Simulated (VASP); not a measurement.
Write the native input for VASP 6.6.1 that does the following.

```
Task                   : single point
Functional             : LDA
Potentials or basis    : VASP PAW LDA potentials, release 64 (Pb_d, Au)
Cutoff                 : 520 eV
k mesh                 : 10 × 10 × 10
Occupations            : gaussian, width 0.1 eV
Spin                   : no spin polarisation
Dipole correction      : no
Further INCAR settings : ALGO = Fast; EDIFF = 1e-06; NBANDS = 32
```

The structure of PbAu3 lies in POSCAR:

```
PbAu3
1.0
    0.0000000000      3.5056735728      3.5056735728
    3.5056735728      0.0000000000      3.5056735728
    3.5056735728      3.5056735728      0.0000000000
Pb Au
1 3
Direct
    0.5000000000      0.5000000000      0.5000000000
    0.7500000000      0.7500000000      0.7500000000
    0.2500000000      0.2500000000      0.2500000000
    0.0000000000      0.0000000000      0.0000000000
```

The cell comes from a database or a generator and needn't be the stable form of this composition.

The cell isn't the ideal one: functional LDA, strained and moved within the space group.

The input as run:

INCAR

```
ALGO     = Fast           # electronic algorithm
EDIFF    = 1E-6           # SCF threshold, eV
ENCUT    = 520            # plane-wave cutoff, eV
GGA      = CA             # functional
ISIF     = 2              # what is computed and relaxed
ISMEAR   = 0              # smearing method
LASPH    = T              # aspherical terms in the spheres
LCHARG   = F              # write CHGCAR
LREAL    = F              # projectors in reciprocal space
LWAVE    = F              # write WAVECAR
NBANDS   = 32             # bands
NELM     = 100            # most SCF steps
PREC     = Accurate       # precision mode
SIGMA    = 0.1            # smearing width, eV
```

KPOINTS

```
k-points
0
Gamma
  10 10 10
```

Potentials or basis: VASP PAW LDA potentials, release 64 (Pb_d, Au).

Run with:

```sh
$ cat potpaw_LDA.64/Pb_d/POTCAR potpaw_LDA.64/Au/POTCAR > POTCAR
$ mpirun -np 1 vasp_std > vasp.out
```

It gave:

The pressure is -10.7 GPa and the band gap on the k mesh is none (metal or under the smearing width).

It took 83 s on 1 thread of Intel(R) Xeon(R) 6975P-C (Granite Rapids), with other jobs on the host, peak memory 0.26 GiB.
